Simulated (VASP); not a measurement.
# Zr4C3N2 in VASP: work function with PBE

Aim: the work function of Zr4C3N2 with PBE.

Program: VASP 6.6.1. These are calculated values, not measurements. Logs are shortened: lines on timing, memory, paths and dates and some standing lists are left out, and cuts for length are marked.

## (1) The cell of the first run

The cell holds a slab with vacuum, 9 atoms: a = 3.290 Å, b = 3.290 Å, c = 25.745 Å, α = 90.00°, β = 90.00°, γ = 120.00°.

## (2) Work function, PBE (the (0 0 1) slab of Zr2CN, cut from the database cell, not relaxed)

Contents of INCAR:

```
SYSTEM = Zr4C3N2
ALGO = Fast
DIPOL = 0.5 0.5 0.500
EDIFF = 1E-7
ENCUT = 520
GGA = PE
IDIPOL = 3
ISIF = 2
ISMEAR = 0
LASPH = .True.
LCHARG = .True.
LDIPOL = .True.
LELF = .True.
LREAL = .False.
LVACPOTAV = .True.
LVHAR = .True.
LWAVE = .False.
NELM = 100
PREC = Accurate
SIGMA = 0.05
```

Contents of KPOINTS:

```
k-points
0
Gamma
  9 9 1
  0 0 0
```

Contents of POSCAR:

```
Zr4C3N2
1.0
    3.2899655959      0.0000000000      0.0000000000
   -1.6449827980      2.8491937837      0.0000000000
    0.0000000000      0.0000000000     25.7452365812
C Zr N
3 4 2
Direct
    0.6666666667      0.3333333333      0.2913160256
    0.3333333333      0.6666666667      0.5000000000
    0.0000000000      0.0000000000      0.7086839744
    0.3333333333      0.6666666667      0.3429030756
    0.6666666667      0.3333333333      0.4484129501
    0.0000000000      0.0000000000      0.5515870499
    0.3333333333      0.6666666667      0.6570969244
    0.0000000000      0.0000000000      0.3956580128
    0.6666666667      0.3333333333      0.6043419872
```

Potentials or basis: VASP PAW PBE potentials, release 64 (C, Zr_sv, N).

Command:

```bash
$ cat potpaw_PBE.64/C/POTCAR potpaw_PBE.64/Zr_sv/POTCAR potpaw_PBE.64/N/POTCAR > POTCAR
$ mpirun -np 1 vasp_std > vasp.out
```

OUTCAR:

```text
SYSTEM = Zr4C3N2
   EDIFF = 1E-7
   ENCUT = 520
   GGA = PE
   ISIF = 2
   ISMEAR = 0
   LASPH = .True.
   LREAL = .False.
   NELM = 100
   PREC = Accurate

 ion  position               nearest neighbor table
   1  0.667  0.333  0.291-   4 2.32   4 2.32   4 2.32
   2  0.333  0.667  0.500-   5 2.32   6 2.32   5 2.32   6 2.32   6 2.32   5 2.32
   3  0.000  0.000  0.709-   7 2.32   7 2.32   7 2.32
   4  0.333  0.667  0.343-   1 2.32   1 2.32   1 2.32   8 2.34   8 2.34   8 2.34   5 3.31   5 3.31
                             5 3.31
   5  0.667  0.333  0.448-   2 2.32   2 2.32   2 2.32   8 2.34   8 2.34   8 2.34   6 3.27   6 3.27
                             6 3.27   4 3.31   4 3.31   4 3.31
   6  0.000  0.000  0.552-   2 2.32   2 2.32   2 2.32   9 2.34   9 2.34   9 2.34   5 3.27   5 3.27
                             5 3.27   7 3.31   7 3.31   7 3.31
   7  0.333  0.667  0.657-   3 2.32   3 2.32   3 2.32   9 2.34   9 2.34   9 2.34   6 3.31   6 3.31
                             6 3.31
   8  0.000  0.000  0.396-   4 2.34   4 2.34   4 2.34   5 2.34   5 2.34   5 2.34
   9  0.667  0.333  0.604-   7 2.34   7 2.34   7 2.34   6 2.34   6 2.34   6 2.34

  LATTYP: Found a hexagonal cell.
 ALAT       =     3.2899655959
 C/A-ratio  =     7.8253817041

  Lattice vectors:

 A1 = (   3.2899655959,   0.0000000000,   0.0000000000)
 A2 = (  -1.6449827980,   2.8491937837,   0.0000000000)
 A3 = (   0.0000000000,   0.0000000000,  25.7452365812)

Analysis of symmetry for initial positions (statically):
=====================================================================
 Subroutine PRICEL returns:
 Original cell was already a primitive cell.

 Routine SETGRP: Setting up the symmetry group for a
 hexagonal supercell.

 Subroutine GETGRP returns: Found 12 space group operations
 (whereof  6 operations were pure point group operations)
 out of a pool of 24 trial point group operations.

The static configuration has the point symmetry C_3v.
 The point group associated with its full space group is D_3d.

Analysis of symmetry for dynamics (positions and initial velocities):
=====================================================================
 Subroutine PRICEL returns:
 Original cell was already a primitive cell.

 Routine SETGRP: Setting up the symmetry group for a
 hexagonal supercell.

 Subroutine GETGRP returns: Found 12 space group operations
 (whereof  6 operations were pure point group operations)
 out of a pool of 24 trial point group operations.

The dynamic configuration has the point symmetry C_3v.
 The point group associated with its full space group is D_3d.

 Subroutine INISYM returns: Found 12 space group operations
 (whereof  6 operations are pure point group operations),
 and found     1 'primitive' translations

----------------------------------------------------------------------------------------

                                     Primitive cell

  volume of cell :     241.3294

  direct lattice vectors                    reciprocal lattice vectors
     3.289965596  0.000000000  0.000000000     0.303954546  0.175488239  0.000000000
    -1.644982798  2.849193784  0.000000000     0.000000000  0.350976478  0.000000000
     0.000000000  0.000000000 25.745236581     0.000000000  0.000000000  0.038842137

  length of vectors
     3.289965596  3.289965596 25.745236581     0.350976478  0.350976478  0.038842137

  position of ions in fractional coordinates (direct lattice)
     0.666666667  0.333333333  0.291316026
     0.333333333  0.666666667  0.500000000
     0.000000000  0.000000000  0.708683974
     0.333333333  0.666666667  0.342903076
     0.666666667  0.333333333  0.448412950
     0.000000000  0.000000000  0.551587050
     0.333333333  0.666666667  0.657096924
     0.000000000  0.000000000  0.395658013
     0.666666667  0.333333333  0.604341987

  ion indices of the primitive-cell ions
   primitive index   ion index
                 1           1
                 2           2
                 3           3
                 4           4
                 5           5
                 6           6
                 7           7
                 8           8
                 9           9

----------------------------------------------------------------------------------------

 KPOINTS: k-points

Automatic generation of k-mesh.
 Grid dimensions read from file:
 generate k-points for:    9    9    1

 Generating k-lattice:

  Cartesian coordinates                     Fractional coordinates (reciprocal lattice)
     0.033772727  0.019498693  0.000000000     0.111111111  0.000000000  0.000000000
     0.000000000  0.038997386  0.000000000     0.000000000  0.111111111  0.000000000
     0.000000000  0.000000000  0.038842137     0.000000000  0.000000000  1.000000000

  Length of vectors
     0.038997386  0.038997386  0.038842137

  Shift w.r.t. Gamma in fractional coordinates (k-lattice)
     0.000000000  0.000000000  0.000000000

 Subroutine IBZKPT returns following result:
 ===========================================

 Found     12 irreducible k-points:

 Following reciprocal coordinates:
            Coordinates               Weight
  0.000000  0.000000  0.000000      1.000000
  0.111111 -0.000000  0.000000      6.000000
  0.222222  0.000000  0.000000      6.000000
  0.333333  0.000000  0.000000      6.000000
  0.444444  0.000000  0.000000      6.000000
  0.111111  0.111111  0.000000      6.000000
  0.222222  0.111111  0.000000     12.000000
  0.333333  0.111111  0.000000     12.000000
  0.444444  0.111111  0.000000      6.000000
  0.222222  0.222222  0.000000      6.000000
  0.333333  0.222222  0.000000     12.000000
  0.333333  0.333333  0.000000      2.000000
   k-points           NKPTS =     12   k-points in BZ     NKDIM =     12   number of bands    NBANDS=     42
   number of dos      NEDOS =    301   number of ions     NIONS =      9
   total plane-waves  NPLWV = 110592
   dimension x,y,z NGX =    24 NGY =   24 NGZ =  192
   dimension x,y,z NGXF=    48 NGYF=   48 NGZF=  384
   ions per type =               3   4   2
   NGX,Y,Z   is equivalent  to a cutoff of  12.13, 12.13, 12.40 a.u.
   NGXF,Y,Z  is equivalent  to a cutoff of  24.25, 24.25, 24.80 a.u.
 SYSTEM =  Zr4C3N2
   PREC   = accura    normal or accurate (medium, high low for compatibility)
   ISTART =      0    job   : 0-new  1-cont  2-samecut
   ICHARG =      2    charge: 1-file 2-atom 10-const
   ISPIN  =      1    spin polarized calculation?
   LNONCOLLINEAR =      F non collinear calculations
   LSORBIT =      F    spin-orbit coupling
   LASPH  =      T    aspherical Exc in radial PAW
   ENCUT  =  520.0 eV  38.22 Ry    6.18 a.u.   6.12  6.12 47.87*2*pi/ulx,y,z
   NELM   =    100;   NELMIN=  2; NELMDL= -5     # of ELM steps
   EDIFF  = 0.1E-06   stopping-criterion for ELM
   LREAL  =      F    real-space projection
   EDIFFG = 0.1E-05   stopping-criterion for IOM
   NSW    =      0    number of steps for IOM
   IBRION =     -1    ionic relax: 0-MD 1-quasi-New 2-CG
   NFREE  =      0    steps in history (QN), initial steepest desc. (CG)
   ISIF   =      2    stress and relaxation
   ISYM   =      2    0-nonsym 1-usesym 2-fastsym
   POTIM  = 0.5000    time-step for ionic-motion
   TEBEG  =    0.0;   TEEND  =   0.0 temperature during run
   PSTRESS=    0.0 pullay stress
   NELECT =      70.0000    total number of electrons
   NUPDOWN=      -1.0000    fix difference up-down
   EMIN   =  10.00;   EMAX   =-10.00  energy-range for DOS
   EFERMI =   0.00;   METHOD = LEGACY
   ISMEAR =     0;   SIGMA  =   0.05  broadening in eV -4-tet -1-fermi 0-gaus
   EFERMI_NEDOS =   21; number of points for ismear=-14 and -15
   IALGO  =     68    algorithm
   IMIX   =      4    mixing-type and parameters
     AMIX     =   0.40;   BMIX     =  1.00
     AMIX_MAG =   1.60;   BMIX_MAG =  1.00
  volume/ion in A,a.u.               =      26.81       180.95
  Fermi-wavevector in a.u.,A,eV,Ry     =   1.083688  2.047873 15.978394  1.174379
  Thomas-Fermi vector in A             =   2.219760
   LORBIT       =      0    0 simple, 1 ext, 2 COOP (PROOUT), +10 PAW based schemes
   GGA     = PE    functional components
   LHFCALC =     F    Hartree Fock is set to
   AEXX    =    0.0000 exact exchange contribution
   IVDW    =     0    specifies the selected vdW correction
   LEPSILON=     F    determine dielectric tensor
   LRPA    =     F    only Hartree local field effects (RPA)
 non-spin polarized calculation
 RMM-DIIS sequential band-by-band and
 Gauss-broadening in eV      SIGMA  =   0.05
  energy-cutoff  :      520.00
  volume of cell :      241.33
 maximum number of plane-waves:      6552
   NGX = 13   NGY = 13   NGZ = 95

 dipolmoment           0.000000      0.000000     -0.000000 electrons x Angstroem

 number of electron      69.9999995 magnetization

 dipolmoment           0.000000      0.000000      0.000000 electrons x Angstroem

 Free energy of the ion-electron system (eV)
  ---------------------------------------------------
  ext. energy  EPLUGINS =         0.00000000
  ---------------------------------------------------
  free energy    TOTEN  =       -80.59775916 eV

  energy without entropy =      -80.57400153  energy(sigma->0) =      -80.58588035

 E-fermi :   0.7348     XC(G=0):  -6.2613

 val. band max:        0.7294715703   @ k =   0.3333   0.0000   0.0000
 cond. band min:       0.7407254295   @ k =   0.4444   0.0000   0.0000
 fundamental gap:      0.0112538592
 Fermi energy:         0.7348212506

 k-point     1 :       0.0000    0.0000    0.0000
  band No.  band energies     occupation
      1     -48.1976      2.00000
      2     -48.1356      2.00000
      3     -47.5792      2.00000
      4     -47.5790      2.00000
      5     -26.6954      2.00000
      6     -26.2744      2.00000
[... 34 lines left out ...]
     41       2.6429      0.00000
     42       2.7006      0.00000

 k-point     2 :       0.1111   -0.0000    0.0000
  band No.  band energies     occupation
      1     -48.1870      2.00000
      2     -48.1282      2.00000
      3     -47.5704      2.00000
      4     -47.5702      2.00000
      5     -26.6623      2.00000
      6     -26.2790      2.00000
[... 34 lines left out ...]
     41       3.0248      0.00000
     42       3.0443      0.00000

 k-point     3 :       0.2222    0.0000    0.0000
  band No.  band energies     occupation
      1     -48.1594      2.00000
      2     -48.1099      2.00000
      3     -47.5480      2.00000
      4     -47.5480      2.00000
      5     -26.5798      2.00000
      6     -26.3698      2.00000
[... 34 lines left out ...]
     41       3.4023      0.00000
     42       3.7680      0.00000

 k-point     4 :       0.3333    0.0000    0.0000
  band No.  band energies     occupation
      1     -48.1263      2.00000
      2     -48.0905      2.00000
      3     -47.5225      2.00000
      4     -47.5224      2.00000
      5     -26.5939      2.00000
      6     -26.5260      2.00000
[... 304 lines left out ...]
     41       4.0146      0.00000
     42       4.1554      0.00000

 k-point    11 :       0.3333    0.2222    0.0000
  band No.  band energies     occupation
      1     -48.0907      2.00000
      2     -48.0766      2.00000
      3     -47.4983      2.00000
      4     -47.4983      2.00000
      5     -26.6336      2.00000
      6     -26.5616      2.00000
[... 34 lines left out ...]
     41       3.9278      0.00000
     42       4.1589      0.00000

 k-point    12 :       0.3333    0.3333    0.0000
  band No.  band energies     occupation
      1     -48.0790      2.00000
      2     -48.0790      2.00000
      3     -47.4938      2.00000
      4     -47.4938      2.00000
      5     -26.5268      2.00000
      6     -26.5134      2.00000
[... 34 lines left out ...]
     41       3.7343      0.00000
     42       3.7343      0.00000

------------------------ aborting loop because EDIFF is reached ----------------------------------------

  FORCE on cell =-STRESS in cart. coord.  units (eV):
  Direction    XX          YY          ZZ          XY          YZ          ZX
  --------------------------------------------------------------------------------------
  -------------------------------------------------------------------------------------
  Total       -1.8323010     -1.8323010     -3.6963296      0.0000000      0.0000000      0.0000000
  in kB      -12.1645812    -12.1645812    -24.5398015      0.0000000      0.0000000      0.0000000
  external PRESSURE =     -16.2896546 kB  Pullay stress =       0.0000000 kB

 VOLUME and BASIS-vectors are now :
 -----------------------------------------------------------------------------
  energy-cutoff  :      520.00
  volume of cell :      241.33
      direct lattice vectors                 reciprocal lattice vectors
     3.289965596  0.000000000  0.000000000     0.303954546  0.175488239  0.000000000
    -1.644982798  2.849193784  0.000000000     0.000000000  0.350976478  0.000000000
     0.000000000  0.000000000 25.745236581     0.000000000  0.000000000  0.038842137

 POSITION                                       TOTAL-FORCE (eV/Angst)
 -----------------------------------------------------------------------------------
      1.64498      0.94973      7.50000        -0.000000      0.000000      1.638903
     -0.00000      1.89946     12.87262         0.000000     -0.000000     -0.000000
      0.00000      0.00000     18.24524         0.000000     -0.000000     -1.638903
     -0.00000      1.89946      8.82812         0.000000      0.000000     -1.842152
      1.64498      0.94973     11.54450        -0.000000      0.000000     -0.454639
      0.00000      0.00000     14.20074         0.000000     -0.000000      0.454639
     -0.00000      1.89946     16.91712        -0.000000     -0.000000      1.842152
      0.00000      0.00000     10.18631        -0.000000     -0.000000      0.393370
      1.64498      0.94973     15.55893         0.000000     -0.000000     -0.393370
 -----------------------------------------------------------------------------------
    total drift:                                0.000000     -0.000000      0.000000

  FREE ENERGIE OF THE ION-ELECTRON SYSTEM (eV)
  ---------------------------------------------------
  free  energy   TOTEN  =       -80.5977591603 eV

  energy  without entropy=      -80.5740015319  energy(sigma->0) =      -80.58588035

 vacuum level on the upper side and lower side of the slab         7.705         7.705
```

Wall time 5.2 min (1 thread of Intel Xeon Platinum 8488C (Sapphire Rapids), shared host); peak memory 0.38 GiB.

Results:

```yaml
Free_energy: -80.5978 eV
Largest_force: 1.842 eV/Å
Band_gap_on_the_k_mesh: none (metal or under the smearing width)
Work_function_of_the_upper_face: 6.97 eV
Work_function_of_the_lower_face: 6.97 eV
```

Forces in eV/Å, atoms in the order of the input:
```
C    0.000  0.000  1.639
C    0.000  0.000  0.000
C    0.000  0.000 -1.639
Zr   0.000  0.000 -1.842
Zr   0.000  0.000 -0.455
Zr   0.000  0.000  0.455
Zr   0.000  0.000  1.842
N    0.000  0.000  0.393
N    0.000  0.000 -0.393
```
